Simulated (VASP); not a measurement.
# Zr2Fe (I4/mcm) in VASP: single point with r2SCAN

Aim: the single point of Zr2Fe with r2SCAN.

All numbers are computed with VASP 6.6.1; they aren't measurements. Logs are shortened: lines on timing, memory, paths and dates and some standing lists are left out, and cuts for length are marked.

## 1. The cell of the first run

Symmetry: I4/mcm, No. 140, tetragonal system. Conventional cell: a = 6.385 Å, b = 6.385 Å, c = 5.596 Å, α = 90.00°, β = 90.00°, γ = 90.00°. Fe (site symmetry 422) has 8 Zr at 2.75 Å and 2 Fe at 2.80 Å within 3.6 Å. Within 3.6 Å of Zr (site symmetry m2m) lie 4 Fe at 2.75 Å and 11 Zr at 3.12 to 3.56 Å.

## 2. Single point, r2SCAN

POSCAR reads:

```
Zr2Fe
1.0
   -3.1925000000      3.1925000000      2.7980000000
    3.1925000000     -3.1925000000      2.7980000000
    3.1925000000      3.1925000000     -2.7980000000
Fe Zr
2 4
Direct
    0.2500000000      0.2500000000      0.0000000000
    0.7500000000      0.7500000000      0.0000000000
    0.6728000000      0.1728000000      0.8456000000
    0.1728000000      0.3272000000      0.5000000000
    0.3272000000      0.8272000000      0.1544000000
    0.8272000000      0.6728000000      0.5000000000
```

INCAR.step1 reads:

```
PREC = Accurate
ENCUT = 520
ISMEAR = -1
SIGMA = 0.1
LREAL = F
LASPH = T
NELM = 100
NBANDS = 41
GGA = PE
ALGO = Normal
EDIFF = 1E-4
LWAVE = T
LCHARG = F
```

INCAR.step2 reads:

```
PREC = Accurate
ENCUT = 520
EDIFF = 1E-6
ISMEAR = -1
SIGMA = 0.1
LREAL = F
LASPH = T
NELM = 100
ALGO = Normal
ISIF = 2
LWAVE = F
LCHARG = F
METAGGA = R2SCAN
LMIXTAU = T
NBANDS = 41
ISTART = 1
```

KPOINTS reads:

```
Automatic mesh
0
Gamma
  5 5 5
```

Potentials or basis: VASP PAW PBE potentials, release 64 (Fe, Zr_sv).

Run with:

```console
cat potpaw_PBE.64/Fe/POTCAR potpaw_PBE.64/Zr_sv/POTCAR > POTCAR
cp INCAR.step1 INCAR
mpirun -np 1 vasp_std > vasp.out
cp INCAR.step2 INCAR
mpirun -np 1 vasp_std > vasp.out
```

OUTCAR:

```text
PREC = Accurate
   ENCUT = 520
   EDIFF = 1E-6
   ISMEAR = -1
   LREAL = F
   LASPH = T
   NELM = 100
   ISIF = 2
   METAGGA = R2SCAN
   ISTART = 1

 ion  position               nearest neighbor table
   1  0.250  0.250  0.000-   5 2.75   3 2.75   4 2.75   4 2.75   6 2.75   6 2.75   5 2.75   3 2.75
                             2 2.80   2 2.80
   2  0.750  0.750  0.000-   5 2.75   3 2.75   6 2.75   6 2.75   4 2.75   4 2.75   3 2.75   5 2.75
                             1 2.80   1 2.80
   3  0.673  0.173  0.846-   1 2.75   2 2.75   1 2.75   2 2.75   5 3.12   5 3.13   5 3.13   6 3.34
                             4 3.34   4 3.34   6 3.34   6 3.56   4 3.56   4 3.56   6 3.56
   4  0.173  0.327  0.500-   2 2.75   1 2.75   1 2.75   2 2.75   6 3.12   6 3.13   6 3.13   3 3.34
                             5 3.34   5 3.34   3 3.34   3 3.56   5 3.56   3 3.56   5 3.56
   5  0.327  0.827  0.154-   1 2.75   2 2.75   1 2.75   2 2.75   3 3.12   3 3.13   3 3.13   6 3.34
                             4 3.34   6 3.34   4 3.34   4 3.56   6 3.56   6 3.56   4 3.56
   6  0.827  0.673  0.500-   1 2.75   2 2.75   2 2.75   1 2.75   4 3.12   4 3.13   4 3.13   5 3.34
                             3 3.34   3 3.34   5 3.34   5 3.56   3 3.56   3 3.56   5 3.56

  LATTYP: Found a body centered tetragonal cell.
 ALAT       =     6.3850000000
 C/A-ratio  =     0.8764291308

  Lattice vectors:

 A1 = (  -3.1925000000,   3.1925000000,   2.7980000000)
 A2 = (   3.1925000000,  -3.1925000000,   2.7980000000)
 A3 = (   3.1925000000,   3.1925000000,  -2.7980000000)

Analysis of symmetry for initial positions (statically):
=====================================================================
 Subroutine PRICEL returns:
 Original cell was already a primitive cell.

 Routine SETGRP: Setting up the symmetry group for a
 body centered tetragonal supercell.

 Subroutine GETGRP returns: Found 16 space group operations
 (whereof  8 operations were pure point group operations)
 out of a pool of 16 trial point group operations.

The static configuration has the point symmetry C_4h.
 The point group associated with its full space group is D_4h.

Analysis of symmetry for dynamics (positions and initial velocities):
=====================================================================
 Subroutine PRICEL returns:
 Original cell was already a primitive cell.

 Routine SETGRP: Setting up the symmetry group for a
 body centered tetragonal supercell.

 Subroutine GETGRP returns: Found 16 space group operations
 (whereof  8 operations were pure point group operations)
 out of a pool of 16 trial point group operations.

The dynamic configuration has the point symmetry C_4h.
 The point group associated with its full space group is D_4h.

 Subroutine INISYM returns: Found 16 space group operations
 (whereof  8 operations are pure point group operations),
 and found     1 'primitive' translations

----------------------------------------------------------------------------------------

                                     Primitive cell

  volume of cell :     114.0695

  direct lattice vectors                    reciprocal lattice vectors
    -3.192500000  3.192500000  2.798000000     0.000000000  0.156617071  0.178699071
     3.192500000 -3.192500000  2.798000000     0.156617071  0.000000000  0.178699071
     3.192500000  3.192500000 -2.798000000     0.156617071  0.156617071  0.000000000

  length of vectors
     5.311583239  5.311583239  5.311583239     0.237617897  0.237617897  0.221489986

  position of ions in fractional coordinates (direct lattice)
     0.250000000  0.250000000  0.000000000
     0.750000000  0.750000000  0.000000000
     0.672800000  0.172800000  0.845600000
     0.172800000  0.327200000  0.500000000
     0.327200000  0.827200000  0.154400000
     0.827200000  0.672800000  0.500000000

  ion indices of the primitive-cell ions
   primitive index   ion index
                 1           1
                 2           2
                 3           3
                 4           4
                 5           5
                 6           6

----------------------------------------------------------------------------------------

 KPOINTS: Automatic mesh

Automatic generation of k-mesh.
 Grid dimensions read from file:
 generate k-points for:    5    5    5

 Generating k-lattice:

  Cartesian coordinates                     Fractional coordinates (reciprocal lattice)
     0.000000000  0.031323414  0.035739814     0.200000000 -0.000000000  0.000000000
     0.031323414  0.000000000  0.035739814    -0.000000000  0.200000000  0.000000000
     0.031323414  0.031323414  0.000000000     0.000000000  0.000000000  0.200000000

  Length of vectors
     0.047523579  0.047523579  0.044297997

  Shift w.r.t. Gamma in fractional coordinates (k-lattice)
     0.000000000  0.000000000  0.000000000

 Subroutine IBZKPT returns following result:
 ===========================================

 Found     18 irreducible k-points:

 Following reciprocal coordinates:
            Coordinates               Weight
  0.000000  0.000000  0.000000      1.000000
  0.200000  0.000000 -0.000000      8.000000
  0.400000  0.000000 -0.000000      8.000000
  0.200000  0.200000 -0.000000      8.000000
  0.400000  0.200000 -0.000000     16.000000
 -0.400000  0.200000  0.000000     16.000000
[... 10 lines left out ...]
 -0.400000  0.400000  0.400000      4.000000
 -0.400000 -0.400000  0.400000      2.000000
   k-points           NKPTS =     18   k-points in BZ     NKDIM =     18   number of bands    NBANDS=     41
   number of dos      NEDOS =    301   number of ions     NIONS =      6
   total plane-waves  NPLWV =  64000
   dimension x,y,z NGX =    40 NGY =   40 NGZ =   40
   dimension x,y,z NGXF=    80 NGYF=   80 NGZF=   80
   ions per type =               2   4
   NGX,Y,Z   is equivalent  to a cutoff of  12.52, 12.52, 12.52 a.u.
   NGXF,Y,Z  is equivalent  to a cutoff of  25.04, 25.04, 25.04 a.u.
 SYSTEM =  unknown system
   PREC   = accura    normal or accurate (medium, high low for compatibility)
   ISTART =      1    job   : 0-new  1-cont  2-samecut
   ICHARG =      0    charge: 1-file 2-atom 10-const
   ISPIN  =      1    spin polarized calculation?
   LNONCOLLINEAR =      F non collinear calculations
   LSORBIT =      F    spin-orbit coupling
   LASPH  =      T    aspherical Exc in radial PAW
   ENCUT  =  520.0 eV  38.22 Ry    6.18 a.u.   9.88  9.88  9.88*2*pi/ulx,y,z
   NELM   =    100;   NELMIN=  2; NELMDL=  0     # of ELM steps
   EDIFF  = 0.1E-05   stopping-criterion for ELM
   LREAL  =      F    real-space projection
   EDIFFG = 0.1E-04   stopping-criterion for IOM
   NSW    =      0    number of steps for IOM
   IBRION =     -1    ionic relax: 0-MD 1-quasi-New 2-CG
   NFREE  =      0    steps in history (QN), initial steepest desc. (CG)
   ISIF   =      2    stress and relaxation
   ISYM   =      2    0-nonsym 1-usesym 2-fastsym
   POTIM  = 0.5000    time-step for ionic-motion
   TEBEG  =    0.0;   TEEND  =   0.0 temperature during run
   PSTRESS=    0.0 pullay stress
   NELECT =      64.0000    total number of electrons
   NUPDOWN=      -1.0000    fix difference up-down
   EMIN   =  10.00;   EMAX   =-10.00  energy-range for DOS
   EFERMI =   0.00;   METHOD = LEGACY
   ISMEAR =    -1;   SIGMA  =   0.10  broadening in eV -4-tet -1-fermi 0-gaus
   EFERMI_NEDOS =   21; number of points for ismear=-14 and -15
   IALGO  =     38    algorithm
   IMIX   =      4    mixing-type and parameters
     AMIX     =   0.40;   BMIX     =  1.00
     AMIX_MAG =   1.60;   BMIX_MAG =  1.00
  volume/ion in A,a.u.               =      19.01       128.30
  Fermi-wavevector in a.u.,A,eV,Ry     =   1.350242  2.551588 24.805513  1.823154
  Thomas-Fermi vector in A             =   2.477763
   LORBIT       =      0    0 simple, 1 ext, 2 COOP (PROOUT), +10 PAW based schemes
   METAGGA = R2SCAN    functional components
   LHFCALC =     F    Hartree Fock is set to
   AEXX    =    0.0000 exact exchange contribution
   IVDW    =     0    specifies the selected vdW correction
   LEPSILON=     F    determine dielectric tensor
   LRPA    =     F    only Hartree local field effects (RPA)
 non-spin polarized calculation
  energy-cutoff  :      520.00
  volume of cell :      114.07
 maximum number of plane-waves:      3092
   NGX = 19   NGY = 19   NGZ = 19

 number of electron      64.0000006 magnetization

 Free energy of the ion-electron system (eV)
  ---------------------------------------------------
  ext. energy  EPLUGINS =         0.00000000
  ---------------------------------------------------
  free energy    TOTEN  =      -119.44316481 eV

  energy without entropy =     -119.19446999  energy(sigma->0) =     -119.31881740

 E-fermi :   8.2433     XC(G=0): -12.4984

 val. band max:        8.2378456656   @ k =  -0.4000   0.4000   0.4000
 cond. band min:       8.2442227339   @ k =  -0.2000  -0.4000   0.2000
 fundamental gap:      0.0063770684
 Fermi energy:         8.2433216921

 k-point     1 :       0.0000    0.0000    0.0000
  band No.  band energies     occupation
      1     -41.9653      2.00000
      2     -41.8754      2.00000
      3     -41.8187      2.00000
      4     -41.8187      2.00000
      5     -19.6313      2.00000
      6     -19.4788      2.00000
[... 33 lines left out ...]
     40      10.2413      0.00000
     41      10.3346      0.00000

 k-point     2 :       0.2000    0.0000   -0.0000
  band No.  band energies     occupation
      1     -41.9504      2.00000
      2     -41.8735      2.00000
      3     -41.8291      2.00000
      4     -41.8250      2.00000
      5     -19.6444      2.00000
      6     -19.5283      2.00000
[... 33 lines left out ...]
     40      10.4816      0.00000
     41      10.5792      0.00000

 k-point     3 :       0.4000    0.0000   -0.0000
  band No.  band energies     occupation
      1     -41.9133      2.00000
      2     -41.8771      2.00000
      3     -41.8479      2.00000
      4     -41.8395      2.00000
      5     -19.6475      2.00000
      6     -19.6088      2.00000
[... 611 lines left out ...]
      2     -41.8856      2.00000
      3     -41.8632      2.00000
      4     -41.8318      2.00000
      5     -19.6670      2.00000
      6     -19.6367      2.00000
[... 33 lines left out ...]
     40      10.3238      0.00000
     41      10.5818      0.00000

 k-point    18 :      -0.4000   -0.4000    0.4000
  band No.  band energies     occupation
      1     -41.8792      2.00000
      2     -41.8783      2.00000
      3     -41.8783      2.00000
      4     -41.8407      2.00000
      5     -19.6913      2.00000
      6     -19.6190      2.00000
[... 33 lines left out ...]
     40      10.6688      0.00000
     41      10.8183      0.00000

------------------------ aborting loop because EDIFF is reached ----------------------------------------

  FORCE on cell =-STRESS in cart. coord.  units (eV):
  Direction    XX          YY          ZZ          XY          YZ          ZX
  --------------------------------------------------------------------------------------
  -------------------------------------------------------------------------------------
  Total       -3.9352719     -3.9352719     -0.7693148      0.0000000      0.0000000     -0.0000000
  in kB      -55.2733534    -55.2733534    -10.8055067      0.0000000      0.0000000     -0.0000000
  external PRESSURE =     -40.4507379 kB  Pullay stress =       0.0000000 kB

 VOLUME and BASIS-vectors are now :
 -----------------------------------------------------------------------------
  energy-cutoff  :      520.00
  volume of cell :      114.07
      direct lattice vectors                 reciprocal lattice vectors
    -3.192500000  3.192500000  2.798000000     0.000000000  0.156617071  0.178699071
     3.192500000 -3.192500000  2.798000000     0.156617071  0.000000000  0.178699071
     3.192500000  3.192500000 -2.798000000     0.156617071  0.156617071  0.000000000

 POSITION                                       TOTAL-FORCE (eV/Angst)
 -----------------------------------------------------------------------------------
      0.00000      0.00000      1.39900         0.000000      0.000000     -0.000000
      0.00000      0.00000      4.19700         0.000000     -0.000000     -0.000000
      1.10333      4.29583      0.00000         0.374902      0.374902      0.000000
      2.08917      1.10333      0.00000        -0.374902      0.374902     -0.000000
      2.08917     -1.10333      2.79800        -0.374902     -0.374902     -0.000000
      1.10333      2.08917      2.79800         0.374902     -0.374902     -0.000000
 -----------------------------------------------------------------------------------
    total drift:                               -0.000000     -0.000000      0.000000

  FREE ENERGIE OF THE ION-ELECTRON SYSTEM (eV)
  ---------------------------------------------------
  free  energy   TOTEN  =      -119.4431648074 eV

  energy  without entropy=     -119.1944699893  energy(sigma->0) =     -119.31881740
```

Wall time 11 min (1 thread of Oxide Virtual Turin-like, shared host); peak memory 0.26 GiB.

What came out:

```
Free energy            : -119.4432 eV
Pressure               : -4.0 GPa
Largest force          : 0.530 eV/Å
Band gap on the k mesh : zero (bands 32 and 33 overlap by 0.88 eV)
```

Forces on the atoms (eV/Å):
```
Fe   0.000  0.000  0.000
Fe   0.000  0.000  0.000
Zr   0.375  0.375  0.000
Zr  -0.375  0.375  0.000
Zr  -0.375 -0.375  0.000
Zr   0.375 -0.375  0.000
```

Caveat: the cell stands under tension; the PAW data sets were made with another functional, which shifts forces and pressure a little; the run has no spin polarisation. Spin polarisation is off, so any magnetic state and its effect on volume and gap are missing.
